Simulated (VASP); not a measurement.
# YNi5 (P6/mmm) in VASP: single point with PBEsol

Aim: the single point of YNi5 with PBEsol.

Everything below comes from runs of VASP 6.6.1. Logs are shortened: lines on timing, memory, paths and dates and some standing lists are left out, and cuts for length are marked.

### 1 Starting point

It takes space group P6/mmm (No. 191, hexagonal). Conventional cell: a = 4.880 Å, b = 4.880 Å, c = 3.980 Å, α = 90.00°, β = 90.00°, γ = 120.00°. Around Y (site symmetry 6/mmm) lie 18 Ni at 2.82 to 3.15 Å. Ni (site symmetry mmm) is surrounded by 8 Ni at 2.44 Å. Ni (site symmetry -6m2) is surrounded by 6 Ni at 2.44 Å.

### 2 Single point, PBEsol, collinear spin, typed start

The input, INCAR:

```
SYSTEM = YNi5
ALGO = Normal
EDIFF = 1E-6
ENCUT = 520
GGA = PS
ISIF = 2
ISMEAR = 0
ISPIN = 2
LASPH = .True.
LCHARG = .True.
LELF = .True.
LMAXMIX = 4
LORBIT = 11
LREAL = .False.
LVHAR = .True.
LWAVE = .False.
MAGMOM = 0 2 2 2 2 2
NBANDS = 44
NELM = 150
PREC = Accurate
SIGMA = 0.1
```

The input, KPOINTS:

```
k-points
0
Gamma
  6 6 4
  0 0 0
```

The input, POSCAR:

```
YNi5
1.0
    4.8800000000      0.0000000000      0.0000000000
   -2.4400000000      4.2262039705      0.0000000000
    0.0000000000      0.0000000000      3.9800000000
Y Ni
1 5
Direct
    0.0000000000      0.0000000000      0.0000000000
    0.5000000000      0.0000000000      0.5000000000
    0.5000000000      0.5000000000      0.5000000000
    0.0000000000      0.5000000000      0.5000000000
    0.3333333333      0.6666666667      0.0000000000
    0.6666666667      0.3333333333      0.0000000000
```

Potentials or basis: VASP PAW PBE potentials, release 64 (Y_sv, Ni).

Command:

```sh
$ cat potpaw_PBE.64/Y_sv/POTCAR potpaw_PBE.64/Ni/POTCAR > POTCAR
$ mpirun -np 1 vasp_std > vasp.out
```

OUTCAR:

```text
SYSTEM = YNi5
   EDIFF = 1E-6
   ENCUT = 520
   GGA = PS
   ISIF = 2
   ISMEAR = 0
   ISPIN = 2
   LASPH = .True.
   LORBIT = 11
   LREAL = .False.
   NELM = 150
   PREC = Accurate

 ion  position               nearest neighbor table
   1  0.000  0.000  0.000-   5 2.82   6 2.82   6 2.82   5 2.82   6 2.82   5 2.82   2 3.15   2 3.15
                             2 3.15   2 3.15   4 3.15   4 3.15   4 3.15   3 3.15   3 3.15   4 3.15
   2  0.500  0.000  0.500-   5 2.44   6 2.44   5 2.44   6 2.44   3 2.44   4 2.44   3 2.44   4 2.44
                             1 3.15   1 3.15   1 3.15   1 3.15
   3  0.500  0.500  0.500-   5 2.44   6 2.44   5 2.44   6 2.44   4 2.44   4 2.44   2 2.44   2 2.44
                             1 3.15   1 3.15   1 3.15   1 3.15
   4  0.000  0.500  0.500-   5 2.44   6 2.44   5 2.44   6 2.44   3 2.44   3 2.44   2 2.44   2 2.44
                             1 3.15   1 3.15   1 3.15   1 3.15
   5  0.333  0.667  0.000-   4 2.44   4 2.44   2 2.44   2 2.44   3 2.44   3 2.44   1 2.82   6 2.82
                             6 2.82   1 2.82   1 2.82   6 2.82
   6  0.667  0.333  0.000-   4 2.44   4 2.44   2 2.44   2 2.44   3 2.44   3 2.44   5 2.82   1 2.82
                             5 2.82   1 2.82   1 2.82   5 2.82

  LATTYP: Found a hexagonal cell.
 ALAT       =     4.8800000000
 C/A-ratio  =     0.8155737705

  Lattice vectors:

 A1 = (   4.8800000000,   0.0000000000,   0.0000000000)
 A2 = (  -2.4400000000,   4.2262039705,   0.0000000000)
 A3 = (   0.0000000000,   0.0000000000,   3.9800000000)

Analysis of symmetry for initial positions (statically):
=====================================================================
 Subroutine PRICEL returns:
 Original cell was already a primitive cell.

 Routine SETGRP: Setting up the symmetry group for a
 hexagonal supercell.

 Subroutine GETGRP returns: Found 24 space group operations
 (whereof 24 operations were pure point group operations)
 out of a pool of 24 trial point group operations.

The static configuration has the point symmetry D_6h.

Analysis of symmetry for dynamics (positions and initial velocities):
=====================================================================
 Subroutine PRICEL returns:
 Original cell was already a primitive cell.

 Routine SETGRP: Setting up the symmetry group for a
 hexagonal supercell.

 Subroutine GETGRP returns: Found 24 space group operations
 (whereof 24 operations were pure point group operations)
 out of a pool of 24 trial point group operations.

The dynamic configuration has the point symmetry D_6h.

Analysis of structural, dynamic, and magnetic symmetry:
=====================================================================
 Subroutine PRICEL returns:
 Original cell was already a primitive cell.

 Routine SETGRP: Setting up the symmetry group for a
 hexagonal supercell.

 Subroutine GETGRP returns: Found 24 space group operations
 (whereof 24 operations were pure point group operations)
 out of a pool of 24 trial point group operations.

The overall configuration has the point symmetry D_6h.

 Subroutine INISYM returns: Found 24 space group operations
 (whereof 24 operations are pure point group operations),
 and found     1 'primitive' translations

----------------------------------------------------------------------------------------

                                     Primitive cell

  volume of cell :      82.0830

  direct lattice vectors                    reciprocal lattice vectors
     4.880000000  0.000000000  0.000000000     0.204918033  0.118309481  0.000000000
    -2.440000000  4.226203971  0.000000000     0.000000000  0.236618963  0.000000000
     0.000000000  0.000000000  3.980000000     0.000000000  0.000000000  0.251256281

  length of vectors
     4.880000000  4.880000000  3.980000000     0.236618963  0.236618963  0.251256281

  position of ions in fractional coordinates (direct lattice)
     0.000000000  0.000000000  0.000000000
     0.500000000  0.000000000  0.500000000
     0.500000000  0.500000000  0.500000000
     1.000000000  0.500000000  0.500000000
     0.333333333  0.666666667  0.000000000
     0.666666667  0.333333333  0.000000000

  ion indices of the primitive-cell ions
   primitive index   ion index
                 1           1
                 2           2
                 3           3
                 4           4
                 5           5
                 6           6

----------------------------------------------------------------------------------------

 KPOINTS: k-points

Automatic generation of k-mesh.
 Grid dimensions read from file:
 generate k-points for:    6    6    4

 Generating k-lattice:

  Cartesian coordinates                     Fractional coordinates (reciprocal lattice)
     0.034153005  0.019718247  0.000000000     0.166666667  0.000000000  0.000000000
     0.000000000  0.039436494  0.000000000     0.000000000  0.166666667  0.000000000
     0.000000000  0.000000000  0.062814070     0.000000000  0.000000000  0.250000000

  Length of vectors
     0.039436494  0.039436494  0.062814070

  Shift w.r.t. Gamma in fractional coordinates (k-lattice)
     0.000000000  0.000000000  0.000000000

 Subroutine IBZKPT returns following result:
 ===========================================

 Found     21 irreducible k-points:

 Following reciprocal coordinates:
            Coordinates               Weight
  0.000000  0.000000  0.000000      1.000000
  0.166667 -0.000000  0.000000      6.000000
  0.333333  0.000000  0.000000      6.000000
  0.500000  0.000000  0.000000      3.000000
  0.166667  0.166667  0.000000      6.000000
  0.333333  0.166667  0.000000     12.000000
[... 13 lines left out ...]
  0.333333  0.166667  0.500000     12.000000
  0.333333  0.333333  0.500000      2.000000
   k-points           NKPTS =     21   k-points in BZ     NKDIM =     21   number of bands    NBANDS=     44
   number of dos      NEDOS =    301   number of ions     NIONS =      6
   total plane-waves  NPLWV =  38880
   dimension x,y,z NGX =    36 NGY =   36 NGZ =   30
   dimension x,y,z NGXF=    72 NGYF=   72 NGZF=   60
   ions per type =               1   5
   NGX,Y,Z   is equivalent  to a cutoff of  12.26, 12.26, 12.53 a.u.
   NGXF,Y,Z  is equivalent  to a cutoff of  24.53, 24.53, 25.06 a.u.
 SYSTEM =  YNi5
   PREC   = accura    normal or accurate (medium, high low for compatibility)
   ISTART =      0    job   : 0-new  1-cont  2-samecut
   ICHARG =      2    charge: 1-file 2-atom 10-const
   ISPIN  =      2    spin polarized calculation?
   LNONCOLLINEAR =      F non collinear calculations
   LSORBIT =      F    spin-orbit coupling
   LASPH  =      T    aspherical Exc in radial PAW
   ENCUT  =  520.0 eV  38.22 Ry    6.18 a.u.   9.07  9.07  7.40*2*pi/ulx,y,z
   NELM   =    150;   NELMIN=  2; NELMDL= -5     # of ELM steps
   EDIFF  = 0.1E-05   stopping-criterion for ELM
   LREAL  =      F    real-space projection
   EDIFFG = 0.1E-04   stopping-criterion for IOM
   NSW    =      0    number of steps for IOM
   IBRION =     -1    ionic relax: 0-MD 1-quasi-New 2-CG
   NFREE  =      0    steps in history (QN), initial steepest desc. (CG)
   ISIF   =      2    stress and relaxation
   ISYM   =      2    0-nonsym 1-usesym 2-fastsym
   POTIM  = 0.5000    time-step for ionic-motion
   TEBEG  =    0.0;   TEEND  =   0.0 temperature during run
   PSTRESS=    0.0 pullay stress
   NELECT =      61.0000    total number of electrons
   NUPDOWN=      -1.0000    fix difference up-down
   EMIN   =  10.00;   EMAX   =-10.00  energy-range for DOS
   EFERMI =   0.00;   METHOD = LEGACY
   ISMEAR =     0;   SIGMA  =   0.10  broadening in eV -4-tet -1-fermi 0-gaus
   EFERMI_NEDOS =   21; number of points for ismear=-14 and -15
   IALGO  =     38    algorithm
   IMIX   =      4    mixing-type and parameters
     AMIX     =   0.40;   BMIX     =  1.00
     AMIX_MAG =   1.60;   BMIX_MAG =  1.00
  volume/ion in A,a.u.               =      13.68        92.32
  Fermi-wavevector in a.u.,A,eV,Ry     =   1.482861  2.802200 29.917518  2.198876
  Thomas-Fermi vector in A             =   2.596594
   LORBIT       =     11    0 simple, 1 ext, 2 COOP (PROOUT), +10 PAW based schemes
   GGA     = PS    functional components
   LHFCALC =     F    Hartree Fock is set to
   AEXX    =    0.0000 exact exchange contribution
   IVDW    =     0    specifies the selected vdW correction
   LEPSILON=     F    determine dielectric tensor
   LRPA    =     F    only Hartree local field effects (RPA)
 spin polarized calculation
 Gauss-broadening in eV      SIGMA  =   0.10
  energy-cutoff  :      520.00
  volume of cell :       82.08
 maximum number of plane-waves:      2226
   NGX = 19   NGY = 19   NGZ = 15

 number of electron      60.9999943 magnetization       0.2351277

 number of electron      60.9999941 magnetization      -0.0299054

 Free energy of the ion-electron system (eV)
  ---------------------------------------------------
  ext. energy  EPLUGINS =         0.00000000
  ---------------------------------------------------
  free energy    TOTEN  =       -39.33387514 eV

  energy without entropy =      -39.30140928  energy(sigma->0) =      -39.31764221

 E-fermi :   7.0941     XC(G=0): -12.3532

 val. band max:        7.0477489942   @ k =   0.3333   0.3333   0.2500
 cond. band min:       7.1018104556   @ k =   0.5000   0.0000   0.5000
 fundamental gap:      0.0540614614
 Fermi energy:         7.0940626028

 spin component 1

 k-point     1 :       0.0000    0.0000    0.0000
  band No.  band energies     occupation
      1     -34.7687      1.00000
      2     -14.8316      1.00000
      3     -14.8316      1.00000
      4     -14.7981      1.00000
      5      -0.7509      1.00000
      6       2.8947      1.00000
[... 34 lines left out ...]
     41      15.4198      0.00000
     42      15.4198      0.00000
[... 858 lines left out ...]
      1     -34.7616      1.00000
      2     -14.9163      1.00000
      3     -14.8357      1.00000
      4     -14.8357      1.00000
      5       2.7938      1.00000
      6       2.7938      1.00000
[... 34 lines left out ...]
     41      16.7658      0.00000
     42      16.8339      0.00000
 Fermi energy:         7.0940626028

 spin component 2

 k-point     1 :       0.0000    0.0000    0.0000
  band No.  band energies     occupation
      1     -34.7682      1.00000
      2     -14.8309      1.00000
      3     -14.8309      1.00000
      4     -14.7973      1.00000
      5      -0.7505      1.00000
      6       2.8910      1.00000
[... 34 lines left out ...]
     41      15.4186      0.00000
     42      15.4186      0.00000
[... 858 lines left out ...]
      1     -34.7610      1.00000
      2     -14.9156      1.00000
      3     -14.8350      1.00000
      4     -14.8350      1.00000
      5       2.7926      1.00000
      6       2.7926      1.00000
[... 34 lines left out ...]
     41      16.7651      0.00000
     42      16.8326      0.00000
 [bands above 42 left out]

------------------------ aborting loop because EDIFF is reached ----------------------------------------

  FORCE on cell =-STRESS in cart. coord.  units (eV):
  Direction    XX          YY          ZZ          XY          YZ          ZX
  --------------------------------------------------------------------------------------
  -------------------------------------------------------------------------------------
  Total       -3.7365220     -3.7365220     -4.5014468      0.0000000     -0.0000000      0.0000000
  in kB      -72.9331184    -72.9331184    -87.8636734      0.0000000     -0.0000000      0.0000000
  external PRESSURE =     -77.9099700 kB  Pullay stress =       0.0000000 kB

 VOLUME and BASIS-vectors are now :
 -----------------------------------------------------------------------------
  energy-cutoff  :      520.00
  volume of cell :       82.08
      direct lattice vectors                 reciprocal lattice vectors
     4.880000000  0.000000000  0.000000000     0.204918033  0.118309481  0.000000000
    -2.440000000  4.226203971  0.000000000     0.000000000  0.236618963  0.000000000
     0.000000000  0.000000000  3.980000000     0.000000000  0.000000000  0.251256281

 POSITION                                       TOTAL-FORCE (eV/Angst)
 -----------------------------------------------------------------------------------
      0.00000      0.00000      0.00000        -0.000000      0.000000      0.000000
      2.44000      0.00000      1.99000        -0.000000      0.000000      0.000000
      1.22000      2.11310      1.99000        -0.000000      0.000000      0.000000
     -1.22000      2.11310      1.99000        -0.000000      0.000000      0.000000
     -0.00000      2.81747      0.00000         0.000000     -0.000000     -0.000000
      2.44000      1.40873      0.00000        -0.000000      0.000000      0.000000
 -----------------------------------------------------------------------------------
    total drift:                                0.000000      0.000000      0.000000

  FREE ENERGIE OF THE ION-ELECTRON SYSTEM (eV)
  ---------------------------------------------------
  free  energy   TOTEN  =       -39.3338751448 eV

  energy  without entropy=      -39.3014092828  energy(sigma->0) =      -39.31764221

 total charge

# of ion       s       p       d       f       tot
--------------------------------------------------
    1        2.220   6.396   0.985   0.054   9.655
    2        0.531   0.467   8.324   0.000   9.321
    3        0.531   0.467   8.324   0.000   9.321
    4        0.531   0.467   8.324   0.000   9.321
    5        0.528   0.447   8.368   0.000   9.342
    6        0.528   0.447   8.368   0.000   9.342
--------------------------------------------------
tot          4.868   8.690  42.691   0.054  56.303

 magnetization (x)

# of ion       s       p       d       f       tot
--------------------------------------------------
    1        0.000   0.000   0.001   0.000   0.002
    2        0.000   0.000  -0.009   0.000  -0.009
    3        0.000   0.000  -0.009   0.000  -0.009
    4        0.000   0.000  -0.009   0.000  -0.009
    5        0.000   0.000  -0.003   0.000  -0.003
    6        0.000   0.000  -0.003   0.000  -0.003
--------------------------------------------------
tot          0.000   0.002  -0.032   0.000  -0.030
```

Run time: 2 min. Hardware: 1 thread of Intel Xeon Platinum 8488C (Sapphire Rapids), shared host; peak memory 0.29 GiB.

What came out:

```yaml
Free_energy: -39.3339 eV
Pressure: -7.8 GPa
Band_gap_on_the_k_mesh: none (metal or under the smearing width)
Net_moment: -0.03 μB per cell
Valence_electrons_inside_the_program's_atomic_spheres: Y 9.65; Ni 9.32, 9.34
```

Caveat: the k mesh is coarse (spacing up to 0.39 Å⁻¹), so the values aren't converged; the starting moments collapsed, and a magnetic state may lie lower; the PAW data sets were made with another functional, which shifts forces and pressure a little.
